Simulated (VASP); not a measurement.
# Ru9CO in VASP: single point with PBE+D3(BJ)

Aim: the single point of Ru9CO with PBE+D3(BJ).

Program: VASP 6.6.1. These are calculated values, not measurements. Logs are shortened: lines on timing, memory, paths and dates and some standing lists are left out, and cuts for length are marked.

### Step 1. The cell of the first run

The cell holds a slab with vacuum, 11 atoms: a = 4.672 Å, b = 4.672 Å, c = 24.416 Å, α = 90.00°, β = 90.00°, γ = 120.00°.

### Step 2. Single point, PBE+D3(BJ)

File INCAR:

```
SYSTEM = Ru9CO
  PREC = Accurate
  ENCUT = 520
  EDIFF = 1E-6
  ISMEAR = 0
  SIGMA = 0.1
  LREAL = .False.
  LASPH = .True.
  NELM = 120
  ALGO = Normal
  ISIF = 2
  LWAVE = .False.
  LCHARG = .False.
  LDIPOL = .True.
  IDIPOL = 3
  DIPOL = 0.5 0.5 0.465
  GGA = PE
  IVDW = 12
  NBANDS = 88
  GGA_COMPAT = .False.
  NELMDL = -8
```

File KPOINTS:

```
Automatic mesh
0
Gamma
  6 6 1
  0 0 0
```

File POSCAR:

```
Ru9CO
1.0
    4.6723712124      0.0000000000      0.0000000000
   -2.3361856062      4.0463921659      0.0000000000
    0.0000000000      0.0000000000     24.4158179923
Ru C O
9 1 1
Direct
    0.3333333333      0.3333333333      0.3481349673
    0.6666666667      0.0000000000      0.3481349673
    0.0000000000      0.6666666667      0.3481349673
    0.6666666667      0.6676422356      0.4336320064
   -0.0007258794      0.3340031299      0.4318871481
    0.3340592127      0.0013956759      0.4318871481
    0.3358350542      0.3395588800      0.5194868223
    0.6666666667      0.0026993167      0.5177448302
   -0.0025017208      0.6703904925      0.5194868223
    0.6666666667      0.5486787232      0.5836667166
    0.6666666667      0.5717032744      0.6317214762
```

Potentials or basis: VASP PAW PBE potentials, release 64 (Ru_sv, C, O).

The run is started by

```sh
> cat potpaw_PBE.64/Ru_sv/POTCAR potpaw_PBE.64/C/POTCAR potpaw_PBE.64/O/POTCAR > POTCAR
> mpirun -np 1 vasp_std > vasp.out
```

OUTCAR:

```text
SYSTEM = Ru9CO
   PREC = Accurate
   ENCUT = 520
   EDIFF = 1E-6
   ISMEAR = 0
   LREAL = .False.
   LASPH = .True.
   NELM = 120
   ISIF = 2
   GGA = PE
   IVDW = 12
   NELMDL = -8
 IVDW          = 12

 ion  position               nearest neighbor table
   1  0.333  0.333  0.348-   6 2.57   5 2.57   4 2.61   2 2.70   3 2.70   3 2.70   3 2.70   2 2.70
                             2 2.70
   2  0.667  0.000  0.348-   5 2.57   6 2.57   4 2.60   3 2.70   1 2.70   1 2.70   3 2.70   1 2.70
                             3 2.70
   3  0.000  0.667  0.348-   5 2.57   6 2.57   4 2.61   2 2.70   1 2.70   2 2.70   1 2.70   1 2.70
                             2 2.70
   4  0.667  0.668  0.434-   8 2.58   9 2.60   7 2.60   2 2.60   3 2.61   1 2.61   5 2.70   6 2.70
                             6 2.70   5 2.70   6 2.70   5 2.70
   5  0.999  0.334  0.432-   3 2.57   2 2.57   1 2.57   8 2.61   7 2.65   9 2.66   6 2.69   4 2.70
                             4 2.70   6 2.70   6 2.70   4 2.70
   6  0.334  0.001  0.432-   1 2.57   2 2.57   3 2.57   8 2.61   9 2.65   7 2.66   5 2.69   4 2.70
                             4 2.70   5 2.70   5 2.70   4 2.70
   7  0.336  0.340  0.519-  10 2.07   4 2.60   5 2.65   6 2.66   9 2.68   8 2.68   8 2.70   9 2.71
                             9 2.71   8 2.71
   8  0.667  0.003  0.518-   4 2.58   5 2.61   6 2.61   9 2.68   7 2.68   7 2.70   9 2.70   9 2.71
                             7 2.71
   9  0.997  0.670  0.519-  10 2.07   4 2.60   6 2.65   5 2.66   7 2.68   8 2.68   8 2.70   7 2.71
                             7 2.71   8 2.71
  10  0.667  0.549  0.584-  11 1.18   9 2.07   7 2.07
  11  0.667  0.572  0.632-  10 1.18

  LATTYP: Found a hexagonal cell.
 ALAT       =     4.6723712124
 C/A-ratio  =     5.2255732437

  Lattice vectors:

 A1 = (   4.6723712124,   0.0000000000,   0.0000000000)
 A2 = (  -2.3361856062,   4.0463921659,   0.0000000000)
 A3 = (   0.0000000000,   0.0000000000,  24.4158179923)

Analysis of symmetry for initial positions (statically):
=====================================================================
 Subroutine PRICEL returns:
 Original cell was already a primitive cell.

 Routine SETGRP: Setting up the symmetry group for a
 hexagonal supercell.

 Subroutine GETGRP returns: Found  2 space group operations
 (whereof  1 operations were pure point group operations)
 out of a pool of 24 trial point group operations.

The static configuration has the point symmetry C_1 .
 The point group associated with its full space group is C_1h.

Analysis of symmetry for dynamics (positions and initial velocities):
=====================================================================
 Subroutine PRICEL returns:
 Original cell was already a primitive cell.

 Routine SETGRP: Setting up the symmetry group for a
 hexagonal supercell.

 Subroutine GETGRP returns: Found  2 space group operations
 (whereof  1 operations were pure point group operations)
 out of a pool of 24 trial point group operations.

The dynamic configuration has the point symmetry C_1 .
 The point group associated with its full space group is C_1h.

 Subroutine INISYM returns: Found  2 space group operations
 (whereof  1 operations are pure point group operations),
 and found     1 'primitive' translations

----------------------------------------------------------------------------------------

                                     Primitive cell

  volume of cell :     461.6115

  direct lattice vectors                    reciprocal lattice vectors
     4.672371212  0.000000000  0.000000000     0.214024091  0.123566866  0.000000000
    -2.336185606  4.046392166  0.000000000     0.000000000  0.247133733  0.000000000
     0.000000000  0.000000000 24.415817992     0.000000000  0.000000000  0.040957055

  length of vectors
     4.672371212  4.672371212 24.415817992     0.247133733  0.247133733  0.040957055

  position of ions in fractional coordinates (direct lattice)
     0.333333333  0.333333333  0.348134967
     0.666666667  0.000000000  0.348134967
     0.000000000  0.666666667  0.348134967
     0.666666667  0.667642236  0.433632006
     0.999274121  0.334003130  0.431887148
     0.334059213  0.001395676  0.431887148
     0.335835054  0.339558880  0.519486822
     0.666666667  0.002699317  0.517744830
     0.997498279  0.670390492  0.519486822
[... 37 lines left out ...]

 Subroutine IBZKPT returns following result:
 ===========================================

 Found     13 irreducible k-points:

 Following reciprocal coordinates:
            Coordinates               Weight
  0.000000  0.000000  0.000000      1.000000
  0.166667 -0.000000  0.000000      2.000000
  0.000000  0.166667  0.000000      4.000000
  0.333333 -0.000000  0.000000      2.000000
  0.000000  0.333333  0.000000      4.000000
  0.500000 -0.000000  0.000000      1.000000
  0.000000  0.500000  0.000000      2.000000
  0.166667  0.166667  0.000000      4.000000
 -0.166667  0.333333  0.000000      2.000000
  0.333333  0.166667  0.000000      4.000000
 -0.166667  0.500000  0.000000      4.000000
  0.500000  0.333333  0.000000      4.000000
  0.333333  0.333333  0.000000      2.000000
   k-points           NKPTS =     13   k-points in BZ     NKDIM =     13   number of bands    NBANDS=     88
   number of dos      NEDOS =    301   number of ions     NIONS =     11
   total plane-waves  NPLWV = 248832
   dimension x,y,z NGX =    36 NGY =   36 NGZ =  192
   dimension x,y,z NGXF=    72 NGYF=   72 NGZF=  384
   ions per type =               9   1   1
   NGX,Y,Z   is equivalent  to a cutoff of  12.81, 12.81, 13.07 a.u.
   NGXF,Y,Z  is equivalent  to a cutoff of  25.62, 25.62, 26.15 a.u.
 SYSTEM =  Ru9CO
   PREC   = accura    normal or accurate (medium, high low for compatibility)
   ISTART =      0    job   : 0-new  1-cont  2-samecut
   ICHARG =      2    charge: 1-file 2-atom 10-const
   ISPIN  =      1    spin polarized calculation?
   LNONCOLLINEAR =      F non collinear calculations
   LSORBIT =      F    spin-orbit coupling
   LASPH  =      T    aspherical Exc in radial PAW
   ENCUT  =  520.0 eV  38.22 Ry    6.18 a.u.   8.69  8.69 45.40*2*pi/ulx,y,z
   NELM   =    120;   NELMIN=  2; NELMDL= -8     # of ELM steps
   EDIFF  = 0.1E-05   stopping-criterion for ELM
   LREAL  =      F    real-space projection
   EDIFFG = 0.1E-04   stopping-criterion for IOM
   NSW    =      0    number of steps for IOM
   IBRION =     -1    ionic relax: 0-MD 1-quasi-New 2-CG
   NFREE  =      0    steps in history (QN), initial steepest desc. (CG)
   ISIF   =      2    stress and relaxation
   ISYM   =      2    0-nonsym 1-usesym 2-fastsym
   POTIM  = 0.5000    time-step for ionic-motion
   TEBEG  =    0.0;   TEEND  =   0.0 temperature during run
   PSTRESS=    0.0 pullay stress
   NELECT =     154.0000    total number of electrons
   NUPDOWN=      -1.0000    fix difference up-down
   EMIN   =  10.00;   EMAX   =-10.00  energy-range for DOS
   EFERMI =   0.00;   METHOD = LEGACY
   ISMEAR =     0;   SIGMA  =   0.10  broadening in eV -4-tet -1-fermi 0-gaus
   EFERMI_NEDOS =   21; number of points for ismear=-14 and -15
   IALGO  =     38    algorithm
   IMIX   =      4    mixing-type and parameters
     AMIX     =   0.40;   BMIX     =  1.00
     AMIX_MAG =   1.60;   BMIX_MAG =  1.00
  volume/ion in A,a.u.               =      41.96       283.19
  Fermi-wavevector in a.u.,A,eV,Ry     =   1.135419  2.145631 17.540313  1.289177
  Thomas-Fermi vector in A             =   2.272124
   LORBIT       =      0    0 simple, 1 ext, 2 COOP (PROOUT), +10 PAW based schemes
   GGA     = PE    functional components
   LHFCALC =     F    Hartree Fock is set to
   AEXX    =    0.0000 exact exchange contribution
   IVDW    =    12    specifies the selected vdW correction
   LEPSILON=     F    determine dielectric tensor
   LRPA    =     F    only Hartree local field effects (RPA)
 non-spin polarized calculation
 Gauss-broadening in eV      SIGMA  =   0.10
  energy-cutoff  :      520.00
  volume of cell :      461.61
 maximum number of plane-waves:     12472
 NGX is ok and might be reduce to    36
   NGX = 17   NGY = 17   NGZ = 91

 dipolmoment           0.000000      0.000000     -0.014577 electrons x Angstroem

 number of electron     154.0000021 magnetization

 dipolmoment           0.000000      0.000000      0.136773 electrons x Angstroem

 Free energy of the ion-electron system (eV)
  ---------------------------------------------------
  ext. energy  EPLUGINS =         0.00000000
  ---------------------------------------------------
  free energy    TOTEN  =       -93.92465252 eV

  energy without entropy =      -93.87747603  energy(sigma->0) =      -93.90106427

 E-fermi :   0.2584     XC(G=0):  -4.9708

 val. band max:        0.2574271137   @ k =   0.0000   0.3333   0.0000
 cond. band min:       0.2657186273   @ k =   0.5000  -0.0000   0.0000
 fundamental gap:      0.0082915135
 Fermi energy:         0.2583950543

 k-point     1 :       0.0000    0.0000    0.0000
  band No.  band energies     occupation
      1     -73.1611      2.00000
      2     -72.9975      2.00000
      3     -72.9355      2.00000
      4     -72.5603      2.00000
      5     -72.5451      2.00000
      6     -72.4445      2.00000
[... 1172 lines left out ...]
     87       1.2111      0.00000
     88       1.2217      0.00000

------------------------ aborting loop because EDIFF is reached ----------------------------------------

 vacuum level on the upper side and lower side of the slab       (xc-potential included)         0.470        -0.813

 Edisp (eV)   -4.04784

 E8    (eV) :    -1.8951

  FORCE on cell =-STRESS in cart. coord.  units (eV):
  Direction    XX          YY          ZZ          XY          YZ          ZX
  --------------------------------------------------------------------------------------
  -------------------------------------------------------------------------------------
  Total      -6.32560    -5.88723     0.10053    -0.37964     0.04964    -0.02867
  in kB     -21.95513   -20.43360     0.34893    -1.31768     0.17230    -0.09950
  external pressure =      -14.01 kB  Pullay stress =        0.00 kB

 VOLUME and BASIS-vectors are now :
 -----------------------------------------------------------------------------
  energy-cutoff  :      520.00
  volume of cell :      461.61
      direct lattice vectors                 reciprocal lattice vectors
     4.672371212  0.000000000  0.000000000     0.214024091  0.123566866  0.000000000
    -2.336185606  4.046392166  0.000000000     0.000000000  0.247133733  0.000000000
     0.000000000  0.000000000 24.415817992     0.000000000  0.000000000  0.040957055

 POSITION                                       TOTAL-FORCE (eV/Angst)
 -----------------------------------------------------------------------------------
      0.77873      1.34880      8.50000        -0.112405     -0.004848      0.032486
      3.11491      0.00000      8.50000         0.051184     -0.088654     -0.021995
     -1.55746      2.69759      8.50000         0.060401      0.094922      0.032486
      1.55518      2.70154     10.58748        -0.002154      0.003730      0.008255
      3.88869      1.35151     10.54488        -0.000878     -0.000014      0.005258
      1.55759      0.00565     10.54488         0.000451      0.000753      0.005258
      0.77587      1.37399     12.68370         0.006499      0.001436     -0.006007
      3.10861      0.01092     12.64116         0.002088     -0.003617     -0.024841
      3.09453      2.71266     12.68370        -0.004493     -0.004911     -0.006007
      1.83310      2.22017     14.25070         0.030945     -0.053598     -0.711675
      1.77931      2.31334     15.42400        -0.031639      0.054801      0.686783
 -----------------------------------------------------------------------------------
    total drift:                                0.001426     -0.002456      0.003924

  FREE ENERGIE OF THE ION-ELECTRON SYSTEM (eV)
  ---------------------------------------------------
  free  energy   TOTEN  =       -97.9724935688 eV

  energy  without entropy=      -97.9253170740  energy(sigma->0) =      -97.94890532

 vacuum level on the upper side and lower side of the slab         6.468         5.159
```

It took 28 min on 1 thread of Intel Xeon Platinum 8488C (Sapphire Rapids), shared host; peak memory 0.78 GiB.

Results:

```
Free energy                : -97.9725 eV
Largest force              : 0.714 eV/Å
Band gap on the k mesh     : zero (bands 77 and 78 overlap by 0.43 eV)
Dispersion energy per atom : -0.368 eV
```

Forces on the atoms (eV/Å):
```
Ru  -0.112 -0.005  0.032
Ru   0.051 -0.089 -0.022
Ru   0.060  0.095  0.032
Ru  -0.002  0.004  0.008
Ru  -0.001  0.000  0.005
Ru   0.000  0.001  0.005
Ru   0.006  0.001 -0.006
Ru   0.002 -0.004 -0.025
Ru  -0.004 -0.005 -0.006
C    0.031 -0.054 -0.712
O   -0.032  0.055  0.687
```

Levels at points of the mesh, in eV from the Fermi level:
```tsv
k point	band 75	band 76	band 77	band 78	band 79	band 80
(0.00, 0.00, 0.00)	-0.77	-0.68	-0.18	0.28	0.48	0.48
(0.50, 0.00, 0.00)	-0.31	0.01	0.32	0.38	0.46	0.56
(0.00, 0.50, 0.00)	-0.16	0.03	0.23	0.38	0.43	0.45
```
